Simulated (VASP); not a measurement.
# ZrCu with and without spin-orbit coupling, part 2 of 4

What does spin-orbit coupling change in ZrCu, and what does it cost? All runs use r2SCAN. Left out of this account: 1 further run (self-consistent run: a reference on another mesh). The start is a computed cell from the Materials Project.

VASP 6.6.1, plane waves and PAW; the level of theory is named at each step.

Still holding for the runs below: The k-mesh is coarse for a metal.

So far. Step 2 (Bands along the symmetry lines (r2SCAN)): There is no gap at this level.

## (3) Bands along the symmetry lines (r2SCAN + SOC)

This step: r2SCAN, spin-orbit coupling; plane waves and PAW (Zr_sv, Cu) (VASP 6.6.1).

Levels along the symmetry lines show where the bands peak and cross; KPOINTS_OPT computes them in the converged potential. Spin-orbit coupling needs spinors and the noncollinear program, where each band holds one electron.

Input file INCAR:

```
SYSTEM = ZrCu
PREC = Accurate
ENCUT = 400
EDIFF = 1E-06
NELM = 100
ISMEAR = -1
SIGMA = 0.05
LREAL = .FALSE.
ALGO = Normal
METAGGA = R2SCAN
LASPH = .TRUE.
LNONCOLLINEAR = .TRUE.
MAGMOM = 0 0 0 0 0 0 0 0 0 0 0 0
NBANDS = 58
GGA_COMPAT = .FALSE.
LSORBIT = .TRUE.
LMAXMIX = 4
LORBIT = 11
LWAVE = .FALSE.
LCHARG = .FALSE.
KPAR = 4
```

Input file POSCAR:

```
ZrCu
1.0
    3.2421890000      0.0000000000      0.0000000000
    0.0000000000      4.1382160000      0.0000000000
   -1.5103620000      0.0000000000      5.2984990000
Zr Cu
2 2
Direct
    0.3525980000      0.7500000000      0.1936750000
    0.6474020000      0.2500000000      0.8063250000
    0.0592170000      0.7500000000      0.6376970000
    0.9407830000      0.2500000000      0.3623030000
```

Input file KPOINTS:

```
Automatic mesh
0
Gamma
8 7 5
0 0 0
```

Input file KPOINTS_OPT:

```
Line mode
16
Line-mode
Reciprocal
  0.00000000   0.00000000   0.00000000 GAMMA
  0.00000000   0.00000000   0.50000000 Y

  0.00000000   0.00000000   0.50000000 Y
 -0.45341460   0.00000000   0.71122155 H

 -0.45341460   0.00000000   0.71122155 H
 -0.50000000   0.00000000   0.50000000 C

 -0.50000000   0.00000000   0.50000000 C
 -0.50000000   0.50000000   0.50000000 E

 -0.50000000   0.50000000   0.50000000 E
 -0.54658540   0.50000000   0.28877845 M1

 -0.54658540   0.50000000   0.28877845 M1
 -0.50000000   0.50000000   0.00000000 A

 -0.50000000   0.50000000   0.00000000 A
 -0.50000000   0.00000000   0.00000000 X

 -0.50000000   0.00000000   0.00000000 X
 -0.54658540   0.00000000   0.28877845 H1

 -0.45341460   0.50000000   0.71122155 M
  0.00000000   0.50000000   0.50000000 D

  0.00000000   0.50000000   0.50000000 D
  0.00000000   0.50000000   0.00000000 Z

  0.00000000   0.00000000   0.50000000 Y
  0.00000000   0.50000000   0.50000000 D
```

Potentials, in the order of the species: Zr_sv and Cu (PBE family, release 64).

Started as:

```
$ mpirun -np 4 vasp_ncl
```

Log:

```text
[banner, memory and clock lines left out]
running    4 mpi-ranks, on    1 nodes
 distrk:  each k-point on    1 cores,    4 groups
 distr:  one band on    1 cores,    1 groups

 POSCAR found type information on POSCAR ZrCu
 POSCAR found :  2 types and       4 ions
 [... a notice as in an earlier step ...]

 LDA part: xc-table for (None), standard interpolation
 POSCAR, INCAR and KPOINTS ok, starting setup
 FFT: planning ... GRIDC
 FFT: planning ... GRID_SOFT
 FFT: planning ... GRID
 WAVECAR not read
 entering main loop
       N       E                     dE             d eps       ncg     rms          rms(c)
DAV:   1     0.532274022637E+03    0.53227E+03   -0.17925E+04  9744   0.179E+03
DAV:   2     0.595623612662E-01   -0.53221E+03   -0.51438E+03 10600   0.509E+02
DAV:   3    -0.752255335248E+02   -0.75285E+02   -0.69123E+02 12868   0.206E+02
DAV:   4    -0.864321480262E+02   -0.11207E+02   -0.10936E+02 18190   0.713E+01
DAV:   5    -0.877586194110E+02   -0.13265E+01   -0.13218E+01 18728   0.201E+01    0.269E+01
DAV:   6    -0.753698093446E+02    0.12389E+02   -0.10622E+02 13126   0.218E+02    0.158E+01
DAV:   7    -0.678395222113E+02    0.75303E+01   -0.28278E+01 14226   0.742E+01    0.440E+00
DAV:   8    -0.681031062814E+02   -0.26358E+00   -0.64765E+00 15086   0.371E+01    0.540E+00
DAV:   9    -0.679361643679E+02    0.16694E+00   -0.40944E+00 15496   0.413E+01    0.285E+00
DAV:  10    -0.678185682553E+02    0.11760E+00   -0.46502E-01 15068   0.121E+01    0.843E-01
DAV:  11    -0.678245884125E+02   -0.60202E-02   -0.13301E-01 15528   0.323E+00    0.515E-01
DAV:  12    -0.678253494120E+02   -0.76100E-03   -0.15936E-02 16924   0.145E+00    0.307E-01
DAV:  13    -0.678253895485E+02   -0.40136E-04   -0.15034E-03 15224   0.402E-01    0.226E-01
DAV:  14    -0.678248143581E+02    0.57519E-03   -0.13854E-03 15164   0.584E-01    0.455E-02
DAV:  15    -0.678248289446E+02   -0.14587E-04   -0.24835E-04 16678   0.122E-01    0.223E-02
DAV:  16    -0.678248273352E+02    0.16094E-05   -0.21283E-05 16474   0.343E-02    0.140E-02
DAV:  17    -0.678248234734E+02    0.38618E-05   -0.10026E-05 12824   0.584E-02    0.182E-03
DAV:  18    -0.678248234034E+02    0.69995E-07   -0.30080E-06 11016   0.192E-02
   1 F= -.67824823E+02 E0= -.67809610E+02  d E =-.304267E-01  mag=     0.0000    -0.0000     0.0000
 Start KPOINTS_OPT (optional k-point list driver)
k-point batch [1-84\176]
       N       E                     dE             ncg
DAV:   1     0.313438515745E+05   -0.61603E+05     9752
DAV:   2    -0.138157387187E+05   -0.45160E+05    10592
DAV:   3    -0.200575709761E+05   -0.62418E+04    12794
DAV:   4    -0.207352686568E+05   -0.67770E+03    17288
DAV:   5    -0.207977986582E+05   -0.62530E+02    18152
DAV:   6    -0.208004225846E+05   -0.26239E+01    16176
DAV:   7    -0.208005720089E+05   -0.14942E+00    18032
DAV:   8    -0.208005757248E+05   -0.37159E-02    15520
DAV:   9    -0.208005759701E+05   -0.24531E-03    14640
DAV:  10    -0.208005759789E+05   -0.87298E-05     8896
DAV:  11    -0.208005759799E+05   -0.10654E-05     7408
DAV:  12    -0.208005759805E+05   -0.59749E-06     7232
[...]
k-point batch [169-176\176]
       N       E                     dE             ncg
DAV:   1     0.927987053021E+05   -0.38387E+04      936
DAV:   2     0.884390468328E+05   -0.43597E+04     1010
DAV:   3     0.877965323947E+05   -0.64251E+03     1156
DAV:   4     0.877102392415E+05   -0.86293E+02     1726
DAV:   5     0.877032028455E+05   -0.70364E+01     1728
DAV:   6     0.877029485598E+05   -0.25429E+00     1528
DAV:   7     0.877029351444E+05   -0.13415E-01     1648
DAV:   8     0.877029347184E+05   -0.42608E-03     1456
DAV:   9     0.877029346865E+05   -0.31845E-04     1448
DAV:  10     0.877029346847E+05   -0.18246E-05     1200
DAV:  11     0.877029346846E+05   -0.13142E-06      736
```

The job ended after 21 min (4 MPI ranks of Intel Xeon Platinum 8259CL at 2.50GHz (Skylake/Cascade Lake), shared host; peak memory 3 GiB; 85 min of CPU time).

Parts of OUTCAR (step 3):

```text
 Found     84 irreducible k-points:

   k-points           NKPTS =     84   k-points in BZ     NKDIM =     84   number of bands    NBANDS=     58

   NELECT =      46.0000    total number of electrons

 E-fermi :   8.3113

 k-point     1 :       0.0000    0.0000    0.0000
  band No.  band energies     occupation
    ...
     42       7.3552      1.00000
     43       7.6131      1.00000
     44       7.6131      1.00000
     45       8.1445      0.96566
     46       8.1445      0.96566
     47       9.0451      0.00000
     48       9.0451      0.00000
     49      10.5878      0.00000
     50      10.5878      0.00000
     51      10.8633      0.00000
    ...

 k-point     2 :       0.1250    0.0000   -0.0000
  band No.  band energies     occupation
    ...
     40       5.4264      1.00000
     41       7.2862      1.00000
     42       7.2862      1.00000
     43       7.7394      0.99999
     44       7.7394      0.99999
     45       8.3214      0.44967
     46       8.3214      0.44966
     47       9.0947      0.00000
     48       9.0947      0.00000
     49       9.5675      0.00000
    ...

  Total       -1.1031546     -1.4048954     -1.4716430      0.0000000      0.0000000      0.0557898
  in kB      -24.8623755    -31.6628669    -33.1671925      0.0000000      0.0000000      1.2573652
  external PRESSURE =     -29.8974783 kB  Pullay stress =       0.0000000 kB

 POSITION                                       TOTAL-FORCE (eV/Angst)
 -----------------------------------------------------------------------------------
      0.85067      3.10366      1.02619        -0.066880      0.000000      0.146986
      0.88116      1.03455      4.27231         0.066880      0.000000     -0.146986
     -0.77116      3.10366      3.37884         0.097736      0.000000      0.030334
      2.50299      1.03455      1.91966        -0.097736      0.000000     -0.030334
 -----------------------------------------------------------------------------------
    total drift:                                0.000000      0.000000     -0.000000

  FREE ENERGIE OF THE ION-ELECTRON SYSTEM (eV)
  ---------------------------------------------------
  free  energy   TOTEN  =       -67.8248234034 eV

  energy  without entropy=      -67.7943967150  energy(sigma->0) =      -67.80961006

 Spin-Orbit-Coupling matrix elements
 Ion:    1  E_soc:     -0.1358795
 Ion:    2  E_soc:     -0.1358795
 Ion:    3  E_soc:     -0.0132147
 Ion:    4  E_soc:     -0.0132147

 total charge
# of ion       s       p       d       tot
------------------------------------------
    1        2.195   5.981   1.505   9.680
    2        2.195   5.981   1.505   9.680
    3        0.566   0.442   9.096  10.103
    4        0.566   0.442   9.096  10.103
--------------------------------------------------
tot          5.521  12.845  21.201  39.567

 magnetization (x)
# of ion       s       p       d       tot
------------------------------------------
    1        0.000   0.000   0.000   0.000
    2        0.000   0.000   0.000   0.000
    3        0.000   0.000   0.000   0.000
    4        0.000   0.000   0.000   0.000
--------------------------------------------------
tot          0.000   0.000   0.000   0.000

 magnetization (y)
# of ion       s       p       d       tot
------------------------------------------
    1        0.000  -0.000  -0.000  -0.000
    2        0.000  -0.000  -0.000  -0.000
    3        0.000  -0.000  -0.000  -0.000
    4        0.000  -0.000  -0.000  -0.000
--------------------------------------------------
tot          0.000  -0.000  -0.000  -0.000

 magnetization (z)
# of ion       s       p       d       tot
------------------------------------------
    1        0.000   0.000   0.000   0.000
    2        0.000   0.000   0.000   0.000
    3        0.000   0.000   0.000   0.000
    4        0.000   0.000   0.000   0.000
--------------------------------------------------
tot          0.000   0.000   0.000   0.000

[... 8 parts as in an earlier step ...]

[... 5 further parts left out ...]
```

This step gave:

- electronic steps: 18
- bands: 58
- free energy (TOTEN): -67.8248 eV
- energy at zero smearing: -67.8096 eV
- Fermi energy: 8.311 eV
- pressure: -2.990 GPa

On-site spin-orbit energy by atom:

| atom | on-site spin-orbit energy (eV) |
| --- | --- |
| Zr1 | -0.136 |
| Zr2 | -0.136 |
| Cu3 | -0.013 |
| Cu4 | -0.013 |

Electronic bands along the path, in eV, zero at the Fermi level; # counts the bands kept:

| point | #29 | #30 | #31 | #32 | #33 | #34 | #35 | #36 |
| --- | --- | --- | --- | --- | --- | --- | --- | --- |
| Γ | -0.17 | -0.17 | 0.73 | 0.73 | 2.28 | 2.28 | 2.55 | 2.55 |
| 0.47 of the way | -0.13 | -0.13 | 0.79 | 0.79 | 1.36 | 1.36 | 2.32 | 2.32 |
| Y | -0.06 | -0.06 | 0.73 | 0.73 | 0.79 | 0.79 | 2.28 | 2.28 |
| 0.47 of the way | -0.34 | -0.34 | 0.76 | 0.76 | 1.20 | 1.20 | 1.55 | 1.55 |
| H | -0.12 | -0.12 | 0.42 | 0.42 | 0.58 | 0.58 | 1.64 | 1.64 |
| 0.47 of the way | -0.18 | -0.18 | 0.39 | 0.39 | 0.55 | 0.55 | 1.27 | 1.27 |
| C | -0.12 | -0.12 | 0.36 | 0.36 | 0.48 | 0.48 | 1.03 | 1.03 |
| 0.47 of the way | -0.26 | -0.26 | 0.13 | 0.13 | 0.37 | 0.37 | 0.60 | 0.60 |
| E | -0.37 | -0.37 | -0.37 | -0.37 | 0.23 | 0.23 | 0.23 | 0.23 |
| 0.53 of the way | -0.34 | -0.34 | -0.33 | -0.33 | 0.35 | 0.35 | 0.39 | 0.39 |
| M1 | -0.32 | -0.32 | -0.30 | -0.30 | 0.48 | 0.48 | 0.53 | 0.53 |
| 0.53 of the way | -0.38 | -0.38 | -0.37 | -0.37 | 0.38 | 0.38 | 0.42 | 0.42 |
| A | -0.44 | -0.44 | -0.44 | -0.44 | 0.31 | 0.31 | 0.31 | 0.31 |
| 0.53 of the way | -0.36 | -0.36 | 0.15 | 0.15 | 0.29 | 0.29 | 0.68 | 0.68 |
| X | 0.05 | 0.05 | 0.19 | 0.19 | 0.32 | 0.32 | 1.07 | 1.07 |
| 0.53 of the way | -0.18 | -0.18 | 0.37 | 0.37 | 0.51 | 0.51 | 1.27 | 1.27 |
| H1 | -0.12 | -0.12 | 0.42 | 0.42 | 0.58 | 0.58 | 1.64 | 1.64 |
| jump to M | -0.32 | -0.32 | -0.30 | -0.30 | 0.48 | 0.48 | 0.53 | 0.53 |
| 0.47 of the way | 0.31 | 0.31 | 0.31 | 0.31 | 1.10 | 1.10 | 1.11 | 1.11 |
| D | 0.52 | 0.52 | 0.52 | 0.52 | 2.17 | 2.17 | 2.17 | 2.17 |
| 0.47 of the way | 0.32 | 0.32 | 0.32 | 0.32 | 1.86 | 1.86 | 1.86 | 1.86 |
| Z | -0.06 | -0.06 | -0.06 | -0.06 | 1.55 | 1.55 | 1.55 | 1.55 |
| jump to Y | -0.06 | -0.06 | 0.73 | 0.73 | 0.79 | 0.79 | 2.28 | 2.28 |
| 0.53 of the way | -0.24 | -0.24 | 1.09 | 1.09 | 1.33 | 1.33 | 2.41 | 2.41 |
| D | 0.52 | 0.52 | 0.52 | 0.52 | 2.17 | 2.17 | 2.17 | 2.17 |

Of the projections kept (Zr, Cu), the largest for each band there; the rest of the weight can lie on other orbitals:

| point | #29 | #30 | #31 | #32 | #33 | #34 | #35 | #36 |
| --- | --- | --- | --- | --- | --- | --- | --- | --- |
| Γ | Zr 0.73 | Zr 0.73 | Zr 0.80 | Zr 0.80 | Cu 0.56 | Cu 0.56 | Zr 0.99 | Zr 0.99 |
| Y | Zr 0.60 | Zr 0.60 | Zr 0.95 | Zr 0.95 | Zr 0.74 | Zr 0.74 | Zr 0.87 | Zr 0.87 |
| H | Zr 0.59 | Zr 0.59 | Zr 0.66 | Zr 0.66 | Zr 0.69 | Zr 0.69 | Zr 0.69 | Zr 0.69 |
| C | Cu 0.62 | Cu 0.62 | Zr 0.64 | Zr 0.64 | Zr 0.75 | Zr 0.75 | Zr 0.68 | Zr 0.68 |
| E | Cu 0.51 | Cu 0.51 | Cu 0.51 | Cu 0.51 | Zr 0.69 | Zr 0.69 | Zr 0.69 | Zr 0.69 |
| M1 | Zr 0.74 | Zr 0.74 | Zr 0.74 | Zr 0.74 | Cu 0.61 | Cu 0.61 | Cu 0.61 | Cu 0.61 |

Force by atom:

| atom | x (eV/Å) | y (eV/Å) | z (eV/Å) | size |
| --- | --- | --- | --- | --- |
| Zr1 | -0.067 | 0.000 | 0.147 | 0.161 |
| Zr2 | 0.067 | 0.000 | -0.147 | 0.161 |
| Cu3 | 0.098 | 0.000 | 0.030 | 0.102 |
| Cu4 | -0.098 | 0.000 | -0.030 | 0.102 |

There is no gap at this level. Without the coupling there was no gap either. The run took 6.2 times the core time, with 58 spinor bands against 37.

Of the bands kept, 4 cross the Fermi level on this path (spinor bands, one electron each).

(Continued in part 3 of 4.)

[Lines on the potential files, build, host, timing and source positions are cut from VASP's logs without a mark.]

[Logs are printed without paths, hosts, clocks, repeated set-up lines and the standing remarks that a program may print on its own settings, such as how far it seeks lower states.]

[Hosts, paths, dates, database ids (printed as entryN), source tags and the programs' standing remarks are cut or masked in the printed files.]

[A measured line is paired with the nearest computed mode of its activity, which favours agreement.]

[In band tables of VASP the shares of atoms and orbitals are scaled to a sum of 1 inside the atoms' spheres.]
